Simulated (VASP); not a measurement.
# YPt3 (Pm-3m) in VASP: a series of runs

YPt3 is run at these levels: r2SCAN; tasks: single point.

Everything below comes from runs of VASP 6.6.1. Logs are shortened: lines on timing, memory, paths and dates and some standing lists are left out, and cuts for length are marked.

## 1. The cell of the first run

It takes space group Pm-3m (No. 221, cubic). The conventional cell has a = 4.012 Å, b = 4.012 Å, c = 4.012 Å, α = 90.00°, β = 90.00°, γ = 90.00°. Within 3.7 Å of Y (site symmetry m-3m) lie 12 Pt at 2.84 Å. Pt (site symmetry 4/mmm) has 4 Y at 2.84 Å and 8 Pt at 2.84 Å within 3.7 Å.

## 2. Single point, r2SCAN (16.15 Å³/atom)

The input, POSCAR:

```
YPt3
1.0
    4.0123062889      0.0000000000      0.0000000000
    0.0000000000      4.0123062889      0.0000000000
    0.0000000000      0.0000000000      4.0123062889
Y Pt
1 3
Direct
    0.0000000000      0.0000000000      0.0000000000
    0.0000000000      0.5000000000      0.5000000000
    0.5000000000      0.0000000000      0.5000000000
    0.5000000000      0.5000000000      0.0000000000
```

The input, INCAR.step1:

```
SYSTEM = YPt3
ALGO = Normal
EDIFF = 1E-4
ENCUT = 520
GGA = PE
ISMEAR = 0
LASPH = .True.
LCHARG = .False.
LREAL = .False.
LWAVE = .True.
NBANDS = 28
NELM = 100
PREC = Accurate
SIGMA = 0.1
```

The input, INCAR.step2:

```
SYSTEM = YPt3
ALGO = Normal
EDIFF = 1E-6
ENCUT = 520
ISIF = 2
ISMEAR = 0
ISTART = 1
LASPH = .True.
LCHARG = .False.
LMIXTAU = .True.
LREAL = .False.
LWAVE = .False.
METAGGA = R2SCAN
NBANDS = 28
NELM = 100
PREC = Accurate
SIGMA = 0.1
```

The input, KPOINTS:

```
k-points
0
Gamma
  10 10 10
  0 0 0
```

Potentials or basis: VASP PAW PBE potentials, release 64 (Y_sv, Pt).

Started as:

```bash
> cat potpaw_PBE.64/Y_sv/POTCAR potpaw_PBE.64/Pt/POTCAR > POTCAR
> cp INCAR.step1 INCAR
> mpirun -np 1 vasp_std > vasp.out
> cp INCAR.step2 INCAR
> mpirun -np 1 vasp_std > vasp.out
```

OUTCAR:

```text
SYSTEM = YPt3
   EDIFF = 1E-6
   ENCUT = 520
   ISIF = 2
   ISMEAR = 0
   ISTART = 1
   LASPH = .True.
   LREAL = .False.
   METAGGA = R2SCAN
   NELM = 100
   PREC = Accurate

 ion  position               nearest neighbor table
   1  0.000  0.000  0.000-   2 2.84   3 2.84   4 2.84   2 2.84   3 2.84   2 2.84   4 2.84   2 2.84
                             3 2.84   4 2.84   3 2.84   4 2.84
   2  0.000  0.500  0.500-   1 2.84   3 2.84   4 2.84   1 2.84   4 2.84   1 2.84   3 2.84   1 2.84
                             3 2.84   4 2.84   4 2.84   3 2.84
   3  0.500  0.000  0.500-   1 2.84   2 2.84   4 2.84   1 2.84   4 2.84   2 2.84   4 2.84   4 2.84
                             1 2.84   2 2.84   1 2.84   2 2.84
   4  0.500  0.500  0.000-   1 2.84   2 2.84   3 2.84   2 2.84   3 2.84   1 2.84   3 2.84   3 2.84
                             1 2.84   2 2.84   2 2.84   1 2.84

  LATTYP: Found a simple cubic cell.
 ALAT       =     4.0123062889

  Lattice vectors:

 A1 = (   4.0123062889,   0.0000000000,   0.0000000000)
 A2 = (   0.0000000000,   4.0123062889,   0.0000000000)
 A3 = (   0.0000000000,   0.0000000000,   4.0123062889)

Analysis of symmetry for initial positions (statically):
=====================================================================
 Subroutine PRICEL returns:
 Original cell was already a primitive cell.

 Routine SETGRP: Setting up the symmetry group for a
 simple cubic supercell.

 Subroutine GETGRP returns: Found 48 space group operations
 (whereof 48 operations were pure point group operations)
 out of a pool of 48 trial point group operations.

The static configuration has the point symmetry O_h .

Analysis of symmetry for dynamics (positions and initial velocities):
=====================================================================
 Subroutine PRICEL returns:
 Original cell was already a primitive cell.

 Routine SETGRP: Setting up the symmetry group for a
 simple cubic supercell.

 Subroutine GETGRP returns: Found 48 space group operations
 (whereof 48 operations were pure point group operations)
 out of a pool of 48 trial point group operations.

The dynamic configuration has the point symmetry O_h .

 Subroutine INISYM returns: Found 48 space group operations
 (whereof 48 operations are pure point group operations),
 and found     1 'primitive' translations

----------------------------------------------------------------------------------------

                                     Primitive cell

  volume of cell :      64.5925

  direct lattice vectors                    reciprocal lattice vectors
     4.012306289  0.000000000  0.000000000     0.249233216  0.000000000  0.000000000
     0.000000000  4.012306289  0.000000000     0.000000000  0.249233216  0.000000000
     0.000000000  0.000000000  4.012306289     0.000000000  0.000000000  0.249233216

  length of vectors
     4.012306289  4.012306289  4.012306289     0.249233216  0.249233216  0.249233216

  position of ions in fractional coordinates (direct lattice)
     0.000000000  0.000000000  0.000000000
     0.000000000  0.500000000  0.500000000
     0.500000000  0.000000000  0.500000000
     0.500000000  0.500000000  0.000000000

  ion indices of the primitive-cell ions
   primitive index   ion index
                 1           1
                 2           2
                 3           3
                 4           4

----------------------------------------------------------------------------------------

 KPOINTS: k-points

Automatic generation of k-mesh.
 Grid dimensions read from file:
 generate k-points for:   10   10   10

 Generating k-lattice:

  Cartesian coordinates                     Fractional coordinates (reciprocal lattice)
     0.024923322  0.000000000  0.000000000     0.100000000  0.000000000  0.000000000
     0.000000000  0.024923322  0.000000000     0.000000000  0.100000000  0.000000000
     0.000000000  0.000000000  0.024923322     0.000000000  0.000000000  0.100000000

  Length of vectors
     0.024923322  0.024923322  0.024923322

  Shift w.r.t. Gamma in fractional coordinates (k-lattice)
     0.000000000  0.000000000  0.000000000

 Subroutine IBZKPT returns following result:
 ===========================================

 Found     56 irreducible k-points:

 Following reciprocal coordinates:
            Coordinates               Weight
  0.000000  0.000000  0.000000      1.000000
  0.100000  0.000000  0.000000      6.000000
  0.200000  0.000000  0.000000      6.000000
  0.300000  0.000000  0.000000      6.000000
  0.400000  0.000000  0.000000      6.000000
  0.500000  0.000000  0.000000      3.000000
[... 16 lines left out ...]
  0.200000  0.100000  0.100000     24.000000
  0.300000  0.100000  0.100000     24.000000
 [... further k-points ...]
   k-points           NKPTS =     56   k-points in BZ     NKDIM =     56   number of bands    NBANDS=     28
   number of dos      NEDOS =    301   number of ions     NIONS =      4
   total plane-waves  NPLWV =  27000
   dimension x,y,z NGX =    30 NGY =   30 NGZ =   30
   dimension x,y,z NGXF=    60 NGYF=   60 NGZF=   60
   ions per type =               1   3
   NGX,Y,Z   is equivalent  to a cutoff of  12.43, 12.43, 12.43 a.u.
   NGXF,Y,Z  is equivalent  to a cutoff of  24.86, 24.86, 24.86 a.u.
 SYSTEM =  YPt3
   PREC   = accura    normal or accurate (medium, high low for compatibility)
   ISTART =      1    job   : 0-new  1-cont  2-samecut
   ICHARG =      0    charge: 1-file 2-atom 10-const
   ISPIN  =      1    spin polarized calculation?
   LNONCOLLINEAR =      F non collinear calculations
   LSORBIT =      F    spin-orbit coupling
   LASPH  =      T    aspherical Exc in radial PAW
   ENCUT  =  520.0 eV  38.22 Ry    6.18 a.u.   7.46  7.46  7.46*2*pi/ulx,y,z
   NELM   =    100;   NELMIN=  2; NELMDL=  0     # of ELM steps
   EDIFF  = 0.1E-05   stopping-criterion for ELM
   LREAL  =      F    real-space projection
   EDIFFG = 0.1E-04   stopping-criterion for IOM
   NSW    =      0    number of steps for IOM
   IBRION =     -1    ionic relax: 0-MD 1-quasi-New 2-CG
   NFREE  =      0    steps in history (QN), initial steepest desc. (CG)
   ISIF   =      2    stress and relaxation
   ISYM   =      2    0-nonsym 1-usesym 2-fastsym
   POTIM  = 0.5000    time-step for ionic-motion
   TEBEG  =    0.0;   TEEND  =   0.0 temperature during run
   PSTRESS=    0.0 pullay stress
   NELECT =      41.0000    total number of electrons
   NUPDOWN=      -1.0000    fix difference up-down
   EMIN   =  10.00;   EMAX   =-10.00  energy-range for DOS
   EFERMI =   0.00;   METHOD = LEGACY
   ISMEAR =     0;   SIGMA  =   0.10  broadening in eV -4-tet -1-fermi 0-gaus
   EFERMI_NEDOS =   21; number of points for ismear=-14 and -15
   IALGO  =     38    algorithm
   IMIX   =      4    mixing-type and parameters
     AMIX     =   0.40;   BMIX     =  1.00
     AMIX_MAG =   1.60;   BMIX_MAG =  1.00
  volume/ion in A,a.u.               =      16.15       108.97
  Fermi-wavevector in a.u.,A,eV,Ry     =   1.406939  2.658730 26.932437  1.979478
  Thomas-Fermi vector in A             =   2.529249
   LORBIT       =      0    0 simple, 1 ext, 2 COOP (PROOUT), +10 PAW based schemes
   METAGGA = R2SCAN    functional components
   LHFCALC =     F    Hartree Fock is set to
   AEXX    =    0.0000 exact exchange contribution
   IVDW    =     0    specifies the selected vdW correction
   LEPSILON=     F    determine dielectric tensor
   LRPA    =     F    only Hartree local field effects (RPA)
 non-spin polarized calculation
 Gauss-broadening in eV      SIGMA  =   0.10
  energy-cutoff  :      520.00
  volume of cell :       64.59
 maximum number of plane-waves:      1771
 NGX is ok and might be reduce to    30
   NGX = 15   NGY = 15   NGZ = 15

 number of electron      41.0000007 magnetization

 Free energy of the ion-electron system (eV)
  ---------------------------------------------------
  ext. energy  EPLUGINS =         0.00000000
  ---------------------------------------------------
  free energy    TOTEN  =      -178.89456531 eV

  energy without entropy =     -178.88155297  energy(sigma->0) =     -178.88805914

 E-fermi :   9.2561     XC(G=0): -13.9852

 val. band max:        9.2560012265   @ k =   0.4000   0.4000   0.4000
 cond. band min:       9.2681543260   @ k =   0.5000   0.1000   0.1000
 fundamental gap:      0.0121530995
 Fermi energy:         9.2560841899

 k-point     1 :       0.0000    0.0000    0.0000
  band No.  band energies     occupation
      1     -33.5197      2.00000
      2     -12.9890      2.00000
      3     -12.9890      2.00000
      4     -12.9890      2.00000
      5       0.2362      2.00000
      6       2.8464      2.00000
[... 20 lines left out ...]
     27      16.5603      0.00000
     28      16.5603      0.00000

 k-point     2 :       0.1000    0.0000    0.0000
  band No.  band energies     occupation
      1     -33.5185      2.00000
      2     -13.0123      2.00000
      3     -12.9923      2.00000
      4     -12.9923      2.00000
      5       0.3814      2.00000
      6       2.9277      2.00000
[... 20 lines left out ...]
     27      16.4529      0.00000
     28      16.5201      0.00000

 k-point     3 :       0.2000    0.0000    0.0000
  band No.  band energies     occupation
      1     -33.5152      2.00000
      2     -13.0724      2.00000
      3     -13.0009      2.00000
      4     -13.0009      2.00000
      5       0.8014      2.00000
      6       3.1421      2.00000
[... 20 lines left out ...]
     27      16.6148      0.00000
     28      16.6148      0.00000

 k-point     4 :       0.3000    0.0000    0.0000
  band No.  band energies     occupation
      1     -33.5112      2.00000
      2     -13.1452      2.00000
      3     -13.0115      2.00000
      4     -13.0115      2.00000
      5       1.4440      2.00000
      6       3.4110      2.00000
[... 578 lines left out ...]
     27      16.1649      0.00000
     28      16.9582      0.00000

 k-point    23 :       0.2000    0.1000    0.1000
  band No.  band energies     occupation
      1     -33.5133      2.00000
      2     -13.0797      2.00000
      3     -13.0235      2.00000
      4     -13.0143      2.00000
      5       1.0534      2.00000
      6       3.3078      2.00000
[... 20 lines left out ...]
     27      16.7222      0.00000
     28      17.1872      0.00000

 k-point    24 :       0.3000    0.1000    0.1000
  band No.  band energies     occupation
      1     -33.5096      2.00000
      2     -13.1424      2.00000
      3     -13.0348      2.00000
      4     -13.0218      2.00000
      5       1.6581      2.00000
      6       3.5631      2.00000
[... 20 lines left out ...]
     27      16.9122      0.00000
     28      17.5772      0.00000

 [... further k-points ...]
[... 5 lines left out ...]
  --------------------------------------------------------------------------------------
  -------------------------------------------------------------------------------------
  Total        5.5936432      5.5936432      5.5936432     -0.0000000      0.0000000     -0.0000000
  in kB      138.7468420    138.7468420    138.7468420     -0.0000000      0.0000000     -0.0000000
  external PRESSURE =     138.7468420 kB  Pullay stress =       0.0000000 kB

 VOLUME and BASIS-vectors are now :
 -----------------------------------------------------------------------------
  energy-cutoff  :      520.00
  volume of cell :       64.59
      direct lattice vectors                 reciprocal lattice vectors
     4.012306289  0.000000000  0.000000000     0.249233216  0.000000000  0.000000000
     0.000000000  4.012306289  0.000000000     0.000000000  0.249233216  0.000000000
     0.000000000  0.000000000  4.012306289     0.000000000  0.000000000  0.249233216

 POSITION                                       TOTAL-FORCE (eV/Angst)
 -----------------------------------------------------------------------------------
      0.00000      0.00000      0.00000         0.000000      0.000000      0.000000
      0.00000      2.00615      2.00615         0.000000      0.000000      0.000000
      2.00615      0.00000      2.00615         0.000000      0.000000      0.000000
      2.00615      2.00615      0.00000         0.000000      0.000000      0.000000
 -----------------------------------------------------------------------------------
    total drift:                                0.000000      0.000000     -0.000000

  FREE ENERGIE OF THE ION-ELECTRON SYSTEM (eV)
  ---------------------------------------------------
  free  energy   TOTEN  =      -178.8945653142 eV

  energy  without entropy=     -178.8815529654  energy(sigma->0) =     -178.88805914
```

Wall time 3.1 min (1 thread of Intel Xeon 6975P-C (Granite Rapids), shared host); peak memory 0.24 GiB.

Results:

| Item | Value |
| --- | --- |
| Free energy | -178.8946 eV |
| Pressure | 13.9 GPa |
| Band gap on the k mesh | zero (an odd number of electrons rules out a gap without spin polarisation) |

Caveat: the cell stands under pressure; the PAW data sets were made with another functional, which shifts forces and pressure a little; spin-orbit coupling is left out, which moves the levels of the heavy elements.

## 3. Single point, r2SCAN (18.21 Å³/atom)

This run uses another cell than the first one, of 18.21 Å³/atom.

The input, POSCAR:

```
YPt3
1.0
    4.1762525042      0.0000000000      0.0000000000
    0.0000000000      4.1762525042      0.0000000000
    0.0000000000      0.0000000000      4.1762525042
Y Pt
1 3
Direct
    0.0000000000      0.0000000000      0.0000000000
    0.0000000000      0.5000000000      0.5000000000
    0.5000000000      0.0000000000      0.5000000000
    0.5000000000      0.5000000000      0.0000000000
```

The input, INCAR.step1:

```
SYSTEM = YPt3
PREC = Accurate
ENCUT = 520
ISMEAR = 0
SIGMA = 0.1
LREAL = .False.
LASPH = .True.
NELM = 100
NBANDS = 28
GGA = PE
ALGO = Normal
EDIFF = 1E-4
LWAVE = .True.
LCHARG = .False.
```

The input, INCAR.step2:

```
SYSTEM = YPt3
PREC = Accurate
ENCUT = 520
EDIFF = 1E-6
ISMEAR = 0
SIGMA = 0.1
LREAL = .False.
LASPH = .True.
NELM = 100
ALGO = Normal
ISIF = 2
LWAVE = .False.
LCHARG = .True.
METAGGA = R2SCAN
LMIXTAU = .True.
LELF = .True.
LVHAR = .True.
NBANDS = 28
ISTART = 1
```

The input, KPOINTS:

```
Automatic mesh
0
Gamma
  10 10 10
  0 0 0
```

Potentials or basis: VASP PAW PBE potentials, release 64 (Y_sv, Pt).

Started as:

```bash
> cat potpaw_PBE.64/Y_sv/POTCAR potpaw_PBE.64/Pt/POTCAR > POTCAR
> cp INCAR.step1 INCAR
> mpirun -np 1 vasp_std > vasp.out
> cp INCAR.step2 INCAR
> mpirun -np 1 vasp_std > vasp.out
```

Wall time 2.3 min (1 thread of Intel Xeon 6975P-C (Granite Rapids), shared host); peak memory 0.26 GiB.

Results (log left out):

| Quantity | Value |
| --- | --- |
| Free energy | -178.9498 eV |
| Pressure | -9.1 GPa |
| Band gap on the k mesh | zero (an odd number of electrons rules out a gap without spin polarisation) |

Levels at points of the mesh, in eV from the Fermi level:
```csv
k point,band 17,band 18,band 19,band 20,band 21,band 22,band 23,band 24,band 25,band 26
"(0.00, 0.00, 0.00)",-0.17,0.32,0.32,0.32,2.87,2.87,2.87,3.93,3.93,6.53
"(0.50, 0.00, 0.00)",-1.85,-1.76,-1.76,-0.83,0.33,2.40,2.40,3.50,4.53,5.69
"(0.50, 0.50, 0.00)",-2.08,-2.08,-1.65,-1.37,-0.78,1.67,1.67,3.36,3.36,4.69
"(0.50, 0.50, 0.50)",-0.07,-0.07,-0.07,0.15,1.29,1.29,1.29,2.58,2.58,2.58
```

Caveat: the cell stands under tension; the PAW data sets were made with another functional, which shifts forces and pressure a little; spin-orbit coupling is left out, which moves the levels of the heavy elements.
